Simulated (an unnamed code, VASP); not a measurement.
# ZrS2 in two plane-wave programs

One calculation is typed for both programs; each brings its own data sets. How far apart do they land? The cell is taken from a series of runs on this material, whose earlier steps may have relaxed, scaled, displaced or heated it; both programs get it as it stands.

Main program and level: unnamed code; plane waves, with VASP 6.6.1 beside it; r2SCAN.

### Step 1. Starting point

It takes space group P-3m1 (No. 164, trigonal). The conventional cell has a = 3.691 Å, b = 3.691 Å, c = 6.097 Å, α = 90.00°, β = 90.00°, γ = 120.00°. Nearest to Zr lie 6 S at 2.57 Å. Nearest to S lie 3 Zr at 2.57 Å. Farther neighbours and most contacts between anions are not listed.

Coordinates:

```xyz
3
Lattice="3.6910 0.0000 0.0000 -1.8455 3.1965 0.0000 0.0000 0.0000 6.0966" Properties=species:S:1:pos:R:3 pbc="T T T"
Zr    0.0000    0.0000    0.0000
S     1.8455    1.0655    4.6599
S     0.0000    2.1310    1.4367
```

### Step 2. VASP: zone-centre phonons, r2SCAN

Second derivatives magnify differences that forces hide, and they need a tight electronic threshold.

Lines of VASP's logs that name or quote its potential files are left out.

INCAR

```
SYSTEM = ZrS2
PREC = Accurate
ENCUT = 550
EDIFF = 1E-08
NELM = 120
ISMEAR = 0
SIGMA = 0.01
LREAL = .FALSE.
ALGO = Normal
METAGGA = R2SCAN
LASPH = .TRUE.
NBANDS = 18
LORBIT = 11
LWAVE = .FALSE.
LCHARG = .FALSE.
ISIF = 2
IBRION = 6
NFREE = 2
POTIM = 0.015
NSW = 1
GGA_COMPAT = .FALSE.
EFERMI = MIDGAP
LMIXTAU = .TRUE.
KPAR = 2
```

POSCAR

```
ZrS2
1.0
    3.6909723787      0.0000000000      0.0000000000
   -1.8454861893      3.1964758446      0.0000000000
    0.0000000000      0.0000000000      6.0966049054
Zr S
1 2
Direct
    0.0000000000      0.0000000000      0.0000000000
    0.6666666667      0.3333333333      0.7643502769
    0.3333333333      0.6666666667      0.2356497231
```

KPOINTS

```
Automatic mesh
0
Gamma
12 12 6
0 0 0
```

Potentials, in the order of the species: Zr_sv and S (PBE family, release 64).

The run is started by

```console
mpirun -np 2 vasp_std
```

Numbers of over 12 decimals in the logs are rounded to 6 here.

The log of the run:

```text
[banner, memory and clock lines left out]
running    2 mpi-ranks, on    1 nodes
 distrk:  each k-point on    1 cores,    2 groups
 distr:  one band on    1 cores,    1 groups

 POSCAR found type information on POSCAR ZrS
 POSCAR found :  2 types and       3 ions
|                                                                             |
|               ----> ADVICE to this user running VASP <----                  |
|                                                                             |
|     You enforced a specific xc type in the INCAR file but a different       |
|     [... a line on the potential file left out ...]
|     I HOPE YOU KNOW WHAT YOU ARE DOING!                                     |
|                                                                             |

 LDA part: xc-table for (None), standard interpolation
 POSCAR, INCAR and KPOINTS ok, starting setup
 FFT: planning ... GRIDC
 FFT: planning ... GRID_SOFT
 FFT: planning ... GRID
 WAVECAR not read
 entering main loop
       N       E                     dE             d eps       ncg     rms          rms(c)
DAV:   1     0.149664130024E+03    0.14966E+03   -0.12523E+04  3608   0.130E+03
DAV:   2    -0.426288727227E+02   -0.19229E+03   -0.18790E+03  4574   0.298E+02
DAV:   3    -0.540785204715E+02   -0.11450E+02   -0.11387E+02  6228   0.658E+01
DAV:   4    -0.543632463281E+02   -0.28473E+00   -0.28396E+00  5192   0.946E+00
DAV:   5    -0.543743486307E+02   -0.11102E-01   -0.11097E-01  5726   0.140E+00    0.173E+01
DAV:   6    -0.466327528195E+02    0.77416E+01   -0.82704E+00  4910   0.203E+01    0.836E+00
DAV:   7    -0.432315002969E+02    0.34013E+01   -0.18513E+00  4412   0.958E+00    0.307E+00
DAV:   8    -0.436539445996E+02   -0.42244E+00   -0.19364E+00  4184   0.944E+00    0.292E+00
DAV:   9    -0.444339624790E+02   -0.78002E+00   -0.20094E-01  3880   0.415E+00    0.160E+00
DAV:  10    -0.441460337642E+02    0.28793E+00   -0.50812E-01  3758   0.588E+00    0.458E-01
DAV:  11    -0.441575767500E+02   -0.11543E-01   -0.17547E-02  4582   0.115E+00    0.326E-01
DAV:  12    -0.441488334555E+02    0.87433E-02   -0.61281E-03  4472   0.636E-01    0.291E-01
DAV:  13    -0.441601101520E+02   -0.11277E-01   -0.92581E-03  3812   0.885E-01    0.108E-01
DAV:  14    -0.441619543129E+02   -0.18442E-02   -0.19280E-03  3738   0.440E-01    0.868E-02
[...]
DAV:  20    -0.441621348751E+02   -0.21628E-05   -0.26737E-06  4586   0.158E-02    0.276E-03
DAV:  21    -0.441621349672E+02   -0.92055E-07   -0.67567E-08  5066   0.177E-03    0.300E-03
DAV:  22    -0.441621349233E+02    0.43912E-07   -0.27284E-09  2334   0.501E-04    0.301E-03
DAV:  23    -0.441621353223E+02   -0.39898E-06   -0.32682E-08  3776   0.173E-03    0.328E-03
DAV:  24    -0.441621347832E+02    0.53910E-06   -0.67603E-08  3712   0.293E-03    0.300E-03
DAV:  25    -0.441621349639E+02   -0.18073E-06   -0.11514E-08  2856   0.102E-03    0.299E-03
DAV:  26    -0.441621349054E+02    0.58447E-07   -0.10782E-09  1984   0.314E-04    0.332E-03
DAV:  27    -0.441621349041E+02    0.13767E-08   -0.65328E-10  1968   0.215E-04
   1 F= -.44162135E+02 E0= -.44162135E+02  d E =0.000000E+00
[... from here on, the cycles between the ionic steps are left out ...]
   2 F= -.44161738E+02 E0= -.44161738E+02  d E =0.000000E+00
   4 F= -.44160465E+02 E0= -.44160465E+02  d E =0.000000E+00
   5 F= -.44160465E+02 E0= -.44160465E+02  d E =0.000000E+00
   6 F= -.44161609E+02 E0= -.44161609E+02  d E =0.000000E+00
   7 F= -.44161609E+02 E0= -.44161609E+02  d E =0.000000E+00
   8 F= -.44161027E+02 E0= -.44161027E+02  d E =0.000000E+00
 Finite differences progress:
  Degree of freedom:   4/  4
  Displacement:        1/  2
  Total:               7/  8
 bond charge predicted
       N       E                     dE             d eps       ncg     rms          rms(c)
DAV:   1    -0.441587730244E+02    0.22541E-02   -0.10233E+00  3608   0.448E+00    0.535E-01
DAV:   2    -0.441594852439E+02   -0.71222E-03   -0.31458E-02  4172   0.105E+00    0.205E-01
DAV:   3    -0.441610140597E+02   -0.15288E-02   -0.22546E-03  4238   0.379E-01    0.142E-01
DAV:   4    -0.441608421970E+02    0.17186E-03   -0.83449E-04  3998   0.217E-01    0.467E-02
DAV:   5    -0.441609984620E+02   -0.15627E-03   -0.50692E-04  3776   0.195E-01    0.181E-02
DAV:   6    -0.441610763005E+02   -0.77839E-04   -0.93253E-05  3934   0.810E-02    0.111E-02
DAV:   7    -0.441610717514E+02    0.45491E-05   -0.15651E-05  4130   0.337E-02    0.543E-03
DAV:   8    -0.441610780190E+02   -0.62676E-05   -0.52363E-06  3912   0.210E-02    0.182E-03
DAV:   9    -0.441610780109E+02    0.80349E-08   -0.15325E-06  4000   0.978E-03    0.163E-03
DAV:  10    -0.441610781036E+02   -0.92623E-07   -0.14053E-07  4338   0.313E-03    0.631E-04
DAV:  11    -0.441610781892E+02   -0.85679E-07   -0.45457E-08  4030   0.187E-03    0.261E-04
DAV:  12    -0.441610781879E+02    0.13449E-08   -0.14936E-08  3246   0.979E-04
   9 F= -.44161078E+02 E0= -.44161078E+02  d E =0.000000E+00
 Finite differences progress:
  Degree of freedom:   4/  4
  Displacement:        2/  2
  Total:               8/  8
```

OUTCAR, selected parts (step 2):

```text
ion  position               nearest neighbor table
   1  0.000  0.000  0.000-   2 2.57   3 2.57   3 2.57   2 2.57   2 2.57   3 2.57
   2  0.667  0.333  0.764-   1 2.57   1 2.57   1 2.57
   3  0.333  0.667  0.236-   1 2.57   1 2.57   1 2.57

  LATTYP: Found a hexagonal cell.
 ALAT       =     3.6909723787
 C/A-ratio  =     1.6517611837

 Subroutine GETGRP returns: Found 12 space group operations
 (whereof 12 operations were pure point group operations)

The static configuration has the point symmetry D_3d.

 Found    100 irreducible k-points:

   k-points           NKPTS =    100   k-points in BZ     NKDIM =    100   number of bands    NBANDS=     18

   dimension x,y,z NGX =    28 NGY =   28 NGZ =   48
   dimension x,y,z NGXF=    56 NGYF=   56 NGZF=   96

   ENCUT  =  550.0 eV  40.42 Ry    6.36 a.u.   7.06  7.06 11.66*2*pi/ulx,y,z

   NELECT =      24.0000    total number of electrons

 k-points in reciprocal lattice and weights: Automatic mesh
   0.00000000  0.00000000  0.00000000       0.001
   0.08333333  0.00000000  0.00000000       0.007
   0.16666667  0.00000000  0.00000000       0.007
   0.25000000 -0.00000000  0.00000000       0.007
   0.33333333  0.00000000  0.00000000       0.007
   0.41666667 -0.00000000  0.00000000       0.007
   0.50000000 -0.00000000  0.00000000       0.003
   0.08333333  0.08333333  0.00000000       0.007
   0.16666667  0.08333333  0.00000000       0.014
[...]
0.33333333  0.25000000  0.50000000       0.014
   0.33333333  0.33333333  0.50000000       0.002

 average (electrostatic) potential at core
       1 -85.4203       2 -89.3212       3 -89.3558

 E-fermi :   4.4520

 k-point     1 :       0.0000    0.0000    0.0000
  band No.  band energies     occupation
    ...
      8       0.9549      2.00000
      9       0.9549      2.00000
     10       3.7017      2.00000
     11       3.7017      2.00000
     12       3.7135      2.00000
     13       5.7169      0.00000
     14       5.7169      0.00000
     15       6.5826      0.00000
     16       9.1361      0.00000
     17       9.1361      0.00000
    ...

 k-point     2 :       0.0833    0.0000    0.0000
  band No.  band energies     occupation
    ...
      8       0.8763      2.00000
      9       0.9978      2.00000
     10       3.2484      2.00000
     11       3.5093      2.00000
     12       3.7602      2.00000
     13       5.7938      0.00000
     14       5.9509      0.00000
     15       6.6490      0.00000
     16       8.8903      0.00000
     17       9.1003      0.00000
    ...

 k-point     3 :       0.1667    0.0000    0.0000
  band No.  band energies     occupation
    ...
      8       0.7297      2.00000
      9       1.1069      2.00000
     10       2.3102      2.00000
     11       3.1373      2.00000
     12       3.7380      2.00000
     13       5.7720      0.00000
     14       6.4235      0.00000
     15       6.8699      0.00000
     16       8.7413      0.00000
     17       9.0737      0.00000
    ...

  Total       -0.1658741     -0.1658741     -0.2411267     -0.0000000      0.0000000      0.0000000
  in kB       -3.6947833     -3.6947833     -5.3710049     -0.0000000      0.0000000      0.0000000
  external PRESSURE =      -4.2535238 kB  Pullay stress =       0.0000000 kB

  energy-cutoff  :      550.00
  volume of cell :       71.93
      direct lattice vectors                 reciprocal lattice vectors
     3.690972379  0.000000000  0.000000000     0.270931315  0.156422268  0.000000000
    -1.845486189  3.196475845  0.000000000     0.000000000  0.312844535  0.000000000
     0.000000000  0.000000000  6.096604905     0.000000000  0.000000000  0.164025718

 POSITION                                       TOTAL-FORCE (eV/Angst)
 -----------------------------------------------------------------------------------
      0.00000      0.00000      0.00000         0.000000      0.000000     -0.110847
      1.84549      1.06549      4.64494        -0.000000      0.000000      0.141640
     -0.00000      2.13098      1.43666         0.000000     -0.000000     -0.030793
 -----------------------------------------------------------------------------------
    total drift:                                0.000000      0.000000      0.000039

  FREE ENERGIE OF THE ION-ELECTRON SYSTEM (eV)
  ---------------------------------------------------
  free  energy   TOTEN  =       -44.1610781879 eV

  energy  without entropy=      -44.1610781879  energy(sigma->0) =      -44.16107819

 Eigenvectors and eigenvalues of the dynamical matrix
 ----------------------------------------------------

   1 f  =    9.815066 THz    61.669877 2PiTHz  327.395354 cm-1    40.591832 meV
             X         Y         Z           dx          dy          dz
      0.000000  0.000000  0.000000     0.000000   -0.000000   -0.642473
      1.845486  1.065492  4.659942     0.000000    0.000000    0.541862
     -0.000000  2.130984  1.436663    -0.000000    0.000000    0.541862

   2 f  =    9.485104 THz    59.596664 2PiTHz  316.389002 cm-1    39.227219 meV
             X         Y         Z           dx          dy          dz
      0.000000  0.000000  0.000000    -0.000000    0.000000    0.000000
      1.845486  1.065492  4.659942    -0.000000   -0.000000   -0.707107
     -0.000000  2.130984  1.436663    -0.000000    0.000000    0.707107

   3 f  =    7.595656 THz    47.724912 2PiTHz  253.363803 cm-1    31.413094 meV
             X         Y         Z           dx          dy          dz
      0.000000  0.000000  0.000000    -0.000000    0.000000   -0.000000
      1.845486  1.065492  4.659942     0.588496    0.392011    0.000000
     -0.000000  2.130984  1.436663    -0.588496   -0.392011    0.000000

   4 f  =    7.595656 THz    47.724912 2PiTHz  253.363803 cm-1    31.413094 meV
             X         Y         Z           dx          dy          dz
      0.000000  0.000000  0.000000    -0.000000   -0.000000    0.000000
      1.845486  1.065492  4.659942    -0.392011    0.588496    0.000000
     -0.000000  2.130984  1.436663     0.392011   -0.588496    0.000000

   5 f  =    4.763314 THz    29.928783 2PiTHz  158.887045 cm-1    19.699474 meV
             X         Y         Z           dx          dy          dz
      0.000000  0.000000  0.000000     0.534925    0.356336   -0.000000
      1.845486  1.065492  4.659942    -0.450831   -0.300318    0.000000
     -0.000000  2.130984  1.436663    -0.450831   -0.300318    0.000000

   6 f  =    4.763314 THz    29.928783 2PiTHz  158.887045 cm-1    19.699474 meV
             X         Y         Z           dx          dy          dz
      0.000000  0.000000  0.000000     0.356336   -0.534925   -0.000000
      1.845486  1.065492  4.659942    -0.300318    0.450831   -0.000000
     -0.000000  2.130984  1.436663    -0.300318    0.450831    0.000000

   7 f/i=    0.000351 THz     0.002203 2PiTHz    0.011694 cm-1     0.001450 meV
             X         Y         Z           dx          dy          dz
      0.000000  0.000000  0.000000    -0.000000   -0.000000   -0.766308
      1.845486  1.065492  4.659942    -0.000000    0.000000   -0.454297
     -0.000000  2.130984  1.436663    -0.000000    0.000000   -0.454297

   8 f/i=    0.001518 THz     0.009536 2PiTHz    0.050624 cm-1     0.006277 meV
             X         Y         Z           dx          dy          dz
      0.000000  0.000000  0.000000     0.026513    0.765622   -0.000000
      1.845486  1.065492  4.659942     0.015729    0.454217   -0.000000
     -0.000000  2.130984  1.436663     0.015729    0.454217    0.000000

   9 f/i=    0.001518 THz     0.009536 2PiTHz    0.050624 cm-1     0.006277 meV
             X         Y         Z           dx          dy          dz
      0.000000  0.000000  0.000000    -0.765622    0.026513   -0.000000
      1.845486  1.065492  4.659942    -0.454217    0.015729    0.000000
     -0.000000  2.130984  1.436663    -0.454217    0.015729    0.000000

 ELASTIC MODULI CONTR FROM IONIC RELAXATION (kBar)
 Direction    XX          YY          ZZ          XY          YZ          ZX
 --------------------------------------------------------------------------------
 XX        -434.5226   -303.7915   -597.3385     -0.0000    208.1717      0.0000
 YY        -303.7915   -434.5226   -597.3385     -0.0000   -208.1717     -0.0000
 ZZ        -597.3385   -597.3385   -966.5624     -0.0000     -0.0000     -0.0000
 XY          -0.0000     -0.0000     -0.0000    -65.3656     -0.0000    208.1714
 YZ         208.1717   -208.1717     -0.0000     -0.0000   -662.9707     -0.0000
 ZX           0.0000     -0.0000     -0.0000    208.1714     -0.0000   -662.9688
 --------------------------------------------------------------------------------

 total charge
# of ion       s       p       d       tot
------------------------------------------
    1        2.164   6.023   1.364   9.551
    2        1.333   2.443   0.000   3.776
    3        1.333   2.443   0.000   3.776
--------------------------------------------------
tot          4.831  10.908   1.364  17.102

[... 3 further parts left out ...]
```

CONTCAR:

```
ZrS2
   1.00000000000000
     3.6909723787000002    0.0000000000000000    0.0000000000000000
    -1.8454861893000001    3.1964758446000001    0.0000000000000000
     0.0000000000000000    0.0000000000000000    6.0966049054000004
  Zr              S
     1     2
Direct
     0.0000000000000000    0.0000000000000000    0.0000000000000000
     0.6666666667000030    0.3333333332999970    0.7618898911225430
     0.3333333332999970    0.6666666667000030    0.2356497231000034
```

Levels, forces or a CONTCAR printed for this step are those of its last displaced cell, not of the structure at rest.

(Part 1 of 2 ends here.)

[Lines on the potential files, build, host, timing and source positions are cut from VASP's logs without a mark.]

[Logs are printed without paths, hosts, clocks, repeated set-up lines and the standing remarks that a program may print on its own settings, such as how far it seeks lower states.]

[Hosts, paths, dates, database ids (printed as entryN), source tags and the programs' standing remarks are cut or masked in the printed files.]

[VASP runs that did not converge can be left out without a line of their own.]
